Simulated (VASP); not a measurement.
# SbC35 (a cell with a defect) (Graphite 2H) in VASP: notebook

Runs on SbC35 (a cell with a defect) (Graphite 2H). Level: PBE. Tasks: single point.

Everything below comes from runs of VASP 6.6.1. Logs are shortened: lines on timing, memory, paths and dates and some standing lists are left out, and cuts for length are marked.

### Step 1. The crystal as given

The cell holds a defect, 36 atoms: a = 7.410 Å, b = 7.410 Å, c = 6.790 Å, α = 90.00°, β = 90.00°, γ = 120.00°.

### Step 2. Single point, PBE

Contents of INCAR:

```
PREC     = Accurate       # precision mode
ENCUT    = 520            # plane-wave cutoff, eV
EDIFF    = 1E-6           # SCF threshold, eV
ISMEAR   = -1             # smearing method
SIGMA    = 0.01           # smearing width, eV
LREAL    = Auto         
LASPH    = T              # aspherical terms in the spheres
NELM     = 60             # most SCF steps
ALGO     = Fast           # electronic algorithm
ISIF     = 2              # what is computed and relaxed
LWAVE    = F              # write WAVECAR
LCHARG   = F              # write CHGCAR
GGA      = PE             # functional
NBANDS   = 96             # bands
NELECT   = 146.0
```

Contents of KPOINTS:

```
Automatic mesh
0
Gamma
  3 3 3
```

Contents of POSCAR:

```
SbC35
1.0
    7.4099999999      0.0000000000      0.0000000000
   -3.7050000000      6.4172482420      0.0000000000
    0.0000000000      0.0000000000      6.7900000000
Sb C
1 35
Direct
    0.0000000000      0.0000000000     -0.1677180526
    0.0013250543      0.3377180691      0.0436542815
    0.0013250543      0.6636069852      0.0436542815
    0.3363930148     -0.0013250543      0.0436542815
    0.3363930148      0.3377180691      0.0436542815
    0.3333333333      0.6666666667      0.0623566952
    0.6622819309     -0.0013250543      0.0436542815
    0.6666666667      0.3333333333      0.0301695768
    0.6622819309      0.6636069852      0.0436542815
    0.0000000000      0.0000000000      0.4325157930
   -0.0003117132      0.3328903234      0.4775590715
   -0.0003117132      0.6667979635      0.4775590715
    0.3332020365      0.0003117132      0.4775590715
    0.3332020365      0.3328903234      0.4775590715
    0.3333333333      0.6666666667      0.4943408436
    0.6671096766      0.0003117132      0.4775590715
    0.6666666667      0.3333333333      0.4866774165
    0.6671096766      0.6667979635      0.4775590715
    0.1228343068      0.2456686136      0.0207079844
    0.1115621538      0.5557810769      0.0615307556
    0.1228343068      0.8771656932      0.0207079844
    0.4453274936      0.2226637468      0.0309508299
    0.4442189231      0.5557810769      0.0615307556
    0.4442189231      0.8884378462      0.0615307556
    0.7773362532      0.2226637468      0.0309508299
    0.7773362532      0.5546725064      0.0309508299
    0.7543313864      0.8771656932      0.0207079844
    0.2225093295      0.1112546647      0.4559251303
    0.2220952695      0.4441905389      0.4856661052
    0.2220952695      0.7779047305      0.4856661052
    0.5556596974      0.1113193948      0.4866783976
    0.5556596974      0.4443403026      0.4866783976
    0.5558094611      0.7779047305      0.4856661052
    0.8887453353      0.1112546647      0.4559251303
    0.8886806052      0.4443403026      0.4866783976
    0.8887453353      0.7774906705      0.4559251303
```

Potentials or basis: VASP PAW PBE potentials, release 64 (Sb, C).

Command:

```console
$ cat potpaw_PBE.64/Sb/POTCAR potpaw_PBE.64/C/POTCAR > POTCAR
$ mpirun -np 1 vasp_std > vasp.out
```

OUTCAR:

```text
PREC = Accurate
   ENCUT = 520
   EDIFF = 1E-6
   ISMEAR = -1
   LREAL = Auto
   LASPH = T
   NELM = 60
   ISIF = 2
   GGA = PE
   NELECT = 146.0

 ion  position               nearest neighbor table
   1  0.000  0.000  0.832-  27 2.03  21 2.03  19 2.03  10 2.71   7 2.88   4 2.88   9 2.88   5 2.88
                             3 2.88   2 2.88  34 2.93  28 2.93  36 2.93
   2  0.001  0.338  0.044-  19 1.38  20 1.40  25 1.44   1 2.88
   3  0.001  0.664  0.044-  21 1.38  20 1.40  26 1.44   1 2.88
   4  0.336  0.999  0.044-  21 1.38  24 1.40  22 1.44   1 2.88
   5  0.336  0.338  0.044-  19 1.38  23 1.40  22 1.44   1 2.88
   6  0.333  0.667  0.062-  20 1.42  24 1.42  23 1.42
   7  0.662  0.999  0.044-  27 1.38  24 1.40  25 1.44   1 2.88
   8  0.667  0.333  0.030-  25 1.42  22 1.42  26 1.42
   9  0.662  0.664  0.044-  27 1.38  23 1.40  26 1.44   1 2.88
  10  0.000  0.000  0.433-  34 1.44  28 1.44  36 1.44   1 2.71
  11  1.000  0.333  0.478-  29 1.43  35 1.43  34 1.43
  12  1.000  0.667  0.478-  30 1.43  35 1.43  36 1.43
  13  0.333  0.000  0.478-  30 1.43  31 1.43  28 1.43
  14  0.333  0.333  0.478-  29 1.43  32 1.43  28 1.43
  15  0.333  0.667  0.494-  30 1.43  33 1.43  29 1.43
  16  0.667  0.000  0.478-  33 1.43  31 1.43  34 1.43
[... 9 lines left out ...]
  26  0.777  0.555  0.031-   8 1.42   3 1.44   9 1.44
  27  0.754  0.877  0.021-   7 1.38   9 1.38   1 2.03
  28  0.223  0.111  0.456-  13 1.43  14 1.43  10 1.44   1 2.93
  29  0.222  0.444  0.486-  14 1.43  11 1.43  15 1.43
  30  0.222  0.778  0.486-  12 1.43  13 1.43  15 1.43
  31  0.556  0.111  0.487-  17 1.42  16 1.43  13 1.43
  32  0.556  0.444  0.487-  17 1.42  14 1.43  18 1.43
  33  0.556  0.778  0.486-  18 1.43  16 1.43  15 1.43
  34  0.889  0.111  0.456-  16 1.43  11 1.43  10 1.44   1 2.93
  35  0.889  0.444  0.487-  17 1.42  11 1.43  12 1.43
  36  0.889  0.777  0.456-  12 1.43  18 1.43  10 1.44   1 2.93

  LATTYP: Found a hexagonal cell.
 ALAT       =     7.4099999999
 C/A-ratio  =     0.9163292848

  Lattice vectors:

 A1 = (   7.4099999999,   0.0000000000,   0.0000000000)
 A2 = (  -3.7050000000,   6.4172482420,   0.0000000000)
 A3 = (   0.0000000000,   0.0000000000,   6.7900000000)

Analysis of symmetry for initial positions (statically):
=====================================================================
 Subroutine PRICEL returns:
 Original cell was already a primitive cell.

 Routine SETGRP: Setting up the symmetry group for a
 hexagonal supercell.

 Subroutine GETGRP returns: Found  6 space group operations
 (whereof  6 operations were pure point group operations)
 out of a pool of 24 trial point group operations.

The static configuration has the point symmetry C_3v.

Analysis of symmetry for dynamics (positions and initial velocities):
=====================================================================
 Subroutine PRICEL returns:
 Original cell was already a primitive cell.

 Routine SETGRP: Setting up the symmetry group for a
 hexagonal supercell.

 Subroutine GETGRP returns: Found  6 space group operations
 (whereof  6 operations were pure point group operations)
 out of a pool of 24 trial point group operations.

The dynamic configuration has the point symmetry C_3v.

 Subroutine INISYM returns: Found  6 space group operations
 (whereof  6 operations are pure point group operations),
 and found     1 'primitive' translations

----------------------------------------------------------------------------------------

                                     Primitive cell

  volume of cell :     322.8768

  direct lattice vectors                    reciprocal lattice vectors
     7.410000000  0.000000000  0.000000000     0.134952767  0.077915016  0.000000000
    -3.705000000  6.417248242  0.000000000     0.000000000  0.155830032  0.000000000
     0.000000000  0.000000000  6.790000000     0.000000000  0.000000000  0.147275405

  length of vectors
     7.410000000  7.410000000  6.790000000     0.155830032  0.155830032  0.147275405

  position of ions in fractional coordinates (direct lattice)
     0.000000000  0.000000000  0.832281947
     0.001325054  0.337718069  0.043654281
     0.001325054  0.663606985  0.043654281
     0.336393015  0.998674946  0.043654281
     0.336393015  0.337718069  0.043654281
     0.333333333  0.666666667  0.062356695
[... 28 lines left out ...]
     0.888680605  0.444340303  0.486678398
     0.888745335  0.777490671  0.455925130

  ion indices of the primitive-cell ions
   primitive index   ion index
                 1           1
                 2           2
                 3           3
                 4           4
                 5           5
                 6           6
[... 28 lines left out ...]
                35          35
                36          36

----------------------------------------------------------------------------------------

 KPOINTS: Automatic mesh

Automatic generation of k-mesh.
 Grid dimensions read from file:
 generate k-points for:    3    3    3

 Generating k-lattice:

  Cartesian coordinates                     Fractional coordinates (reciprocal lattice)
     0.044984256  0.025971672  0.000000000     0.333333333 -0.000000000  0.000000000
     0.000000000  0.051943344  0.000000000     0.000000000  0.333333333  0.000000000
     0.000000000  0.000000000  0.049091802     0.000000000  0.000000000  0.333333333

  Length of vectors
     0.051943344  0.051943344  0.049091802

  Shift w.r.t. Gamma in fractional coordinates (k-lattice)
     0.000000000  0.000000000  0.000000000

 Subroutine IBZKPT returns following result:
 ===========================================

 Found      7 irreducible k-points:

 Following reciprocal coordinates:
            Coordinates               Weight
  0.000000  0.000000  0.000000      1.000000
  0.333333  0.000000  0.000000      6.000000
  0.333333  0.333333  0.000000      2.000000
  0.000000  0.000000  0.333333      2.000000
  0.333333  0.000000  0.333333      6.000000
  0.000000  0.333333  0.333333      6.000000
  0.333333  0.333333  0.333333      4.000000
   k-points           NKPTS =      7   k-points in BZ     NKDIM =      7   number of bands    NBANDS=     96
   number of dos      NEDOS =    301   number of ions     NIONS =     36
   total plane-waves  NPLWV = 156800
   dimension x,y,z NGX =    56 NGY =   56 NGZ =   50
   dimension x,y,z NGXF=   112 NGYF=  112 NGZF=  100
   ions per type =               1  35
   NGX,Y,Z   is equivalent  to a cutoff of  12.56, 12.56, 12.24 a.u.
   NGXF,Y,Z  is equivalent  to a cutoff of  25.13, 25.13, 24.48 a.u.
 SYSTEM =  unknown system
   PREC   = accura    normal or accurate (medium, high low for compatibility)
   ISTART =      0    job   : 0-new  1-cont  2-samecut
   ICHARG =      2    charge: 1-file 2-atom 10-const
   ISPIN  =      1    spin polarized calculation?
   LNONCOLLINEAR =      F non collinear calculations
   LSORBIT =      F    spin-orbit coupling
   LASPH  =      T    aspherical Exc in radial PAW
   ENCUT  =  520.0 eV  38.22 Ry    6.18 a.u.  13.78 13.78 12.62*2*pi/ulx,y,z
   NELM   =     60;   NELMIN=  2; NELMDL= -5     # of ELM steps
   EDIFF  = 0.1E-05   stopping-criterion for ELM
   LREAL  =      T    real-space projection
   EDIFFG = 0.1E-04   stopping-criterion for IOM
   NSW    =      0    number of steps for IOM
   IBRION =     -1    ionic relax: 0-MD 1-quasi-New 2-CG
   NFREE  =      0    steps in history (QN), initial steepest desc. (CG)
   ISIF   =      2    stress and relaxation
   ISYM   =      2    0-nonsym 1-usesym 2-fastsym
   POTIM  = 0.5000    time-step for ionic-motion
   TEBEG  =    0.0;   TEEND  =   0.0 temperature during run
   PSTRESS=    0.0 pullay stress
   NELECT =     146.0000    total number of electrons
   NUPDOWN=      -1.0000    fix difference up-down
   EMIN   =  10.00;   EMAX   =-10.00  energy-range for DOS
   EFERMI =   0.00;   METHOD = LEGACY
   ISMEAR =    -1;   SIGMA  =   0.01  broadening in eV -4-tet -1-fermi 0-gaus
   EFERMI_NEDOS =   21; number of points for ismear=-14 and -15
   IALGO  =     68    algorithm
   IMIX   =      4    mixing-type and parameters
     AMIX     =   0.40;   BMIX     =  1.00
     AMIX_MAG =   1.60;   BMIX_MAG =  1.00
  volume/ion in A,a.u.               =       8.97        60.52
  Fermi-wavevector in a.u.,A,eV,Ry     =   1.256551  2.374537 21.482522  1.578921
  Thomas-Fermi vector in A             =   2.390254
   LORBIT       =      0    0 simple, 1 ext, 2 COOP (PROOUT), +10 PAW based schemes
   GGA     = PE    functional components
   LHFCALC =     F    Hartree Fock is set to
   AEXX    =    0.0000 exact exchange contribution
   IVDW    =     0    specifies the selected vdW correction
   LEPSILON=     F    determine dielectric tensor
   LRPA    =     F    only Hartree local field effects (RPA)
 non-spin polarized calculation
 RMM-DIIS sequential band-by-band and
  energy-cutoff  :      520.00
  volume of cell :      322.88
 maximum number of plane-waves:      8719
 NGX is ok and might be reduce to    56
   NGX = 27   NGY = 27   NGZ = 25

 number of electron     146.0000000 magnetization

 Free energy of the ion-electron system (eV)
  ---------------------------------------------------
  ext. energy  EPLUGINS =         0.00000000
  ---------------------------------------------------
  free energy    TOTEN  =      -312.77393967 eV

  energy without entropy =     -312.77390521  energy(sigma->0) =     -312.77392244

 E-fermi :   5.7146     XC(G=0): -10.5345

 val. band max:        5.6377532008   @ k =   0.3333   0.0000   0.3333
 cond. band min:       5.7825635251   @ k =   0.0000   0.0000   0.0000
 fundamental gap:      0.1448103244
 Fermi energy:         5.7146164568

 k-point     1 :       0.0000    0.0000    0.0000
  band No.  band energies     occupation
      1     -14.4787      2.00000
      2     -13.8158      2.00000
      3     -11.9219      2.00000
      4     -11.9219      2.00000
      5     -11.8755      2.00000
      6     -11.8653      2.00000
[... 605 lines left out ...]
     84       9.2603      0.00000
     85       9.9505      0.00000
 [bands above 85 left out]

------------------------ aborting loop because EDIFF is reached ----------------------------------------

  FORCE on cell =-STRESS in cart. coord.  units (eV):
  Direction    XX          YY          ZZ          XY          YZ          ZX
  --------------------------------------------------------------------------------------
  -------------------------------------------------------------------------------------
  Total       25.0613548     25.0613548     34.1809441     -0.0000000      0.0000000     -0.0000000
  in kB      124.3593105    124.3593105    169.6124842     -0.0000000      0.0000000     -0.0000000
  external PRESSURE =     139.4437017 kB  Pullay stress =       0.0000000 kB

 VOLUME and BASIS-vectors are now :
 -----------------------------------------------------------------------------
  energy-cutoff  :      520.00
  volume of cell :      322.88
      direct lattice vectors                 reciprocal lattice vectors
     7.410000000  0.000000000  0.000000000     0.134952767  0.077915016  0.000000000
    -3.705000000  6.417248242  0.000000000     0.000000000  0.155830032  0.000000000
     0.000000000  0.000000000  6.790000000     0.000000000  0.000000000  0.147275405

 POSITION                                       TOTAL-FORCE (eV/Angst)
 -----------------------------------------------------------------------------------
      0.00000      0.00000      5.65119        -0.000000      0.000000     -0.331806
     -1.24143      2.16722      0.29641        -0.008242     -0.016100      0.004356
     -2.44885      4.25853      0.29641        -0.018064      0.000913      0.004356
     -1.20742      6.40875      0.29641        -0.009822      0.015188      0.004356
      1.24143      2.16722      0.29641         0.008242     -0.016100      0.004356
     -0.00000      4.27817      0.42340        -0.000000      0.000000     -0.000229
[... 28 lines left out ...]
      4.93884      2.85144      3.30455         0.003370      0.001946      0.007536
      3.70500      4.98935      3.09573        -0.000000      0.003527     -0.009534
 -----------------------------------------------------------------------------------
    total drift:                                0.000001     -0.000001      0.124779

  FREE ENERGIE OF THE ION-ELECTRON SYSTEM (eV)
  ---------------------------------------------------
  free  energy   TOTEN  =      -312.7739396704 eV

  energy  without entropy=     -312.7739052091  energy(sigma->0) =     -312.77392244
```

Wall time 5.5 min (1 thread of Intel Xeon Platinum 8488C (Sapphire Rapids), shared host); peak memory 0.44 GiB.

Results:

```
Free energy            : -312.7739 eV
Largest force          : 0.332 eV/Å
Band gap on the k mesh : 0.14 eV, indirect (least direct gap 0.68 eV)
```

Forces in eV/Å, atoms in the order of the input:
```
Sb   0.000  0.000 -0.332
C   -0.008 -0.016  0.004
C   -0.018  0.001  0.004
C   -0.010  0.015  0.004
C    0.008 -0.016  0.004
C    0.000  0.000  0.000
C    0.010  0.015  0.004
C    0.000  0.000 -0.008
C    0.018  0.001  0.004
C    0.000  0.000 -0.009
C    0.003  0.003  0.003
C    0.004  0.001  0.003
C    0.002 -0.004  0.003
C   -0.003  0.003  0.003
C    0.000  0.000  0.008
C   -0.002 -0.004  0.003
C    0.000  0.000 -0.006
C   -0.004  0.001  0.003
C    0.000  0.099  0.106
C    0.006  0.004  0.009
C    0.086 -0.050  0.106
C    0.006  0.003 -0.009
C   -0.006  0.004  0.009
C    0.000 -0.007  0.009
C   -0.006  0.003 -0.009
C    0.000 -0.007 -0.009
C   -0.086 -0.050  0.106
C   -0.003 -0.002 -0.010
C    0.000  0.015 -0.003
C    0.013 -0.007 -0.003
C    0.000 -0.004  0.008
C   -0.003  0.002  0.008
C   -0.013 -0.007 -0.003
C    0.003 -0.002 -0.010
C    0.003  0.002  0.008
C    0.000  0.004 -0.010
```

Caveat: the cell carries a net charge on a neutralising background, which shifts energy and pressure; the cell is charged against a uniform background, so pressure and absolute levels hang on convention; spin-orbit coupling is left out, which moves the levels of the heavy elements.

(Part 1 of 3 ends here.)
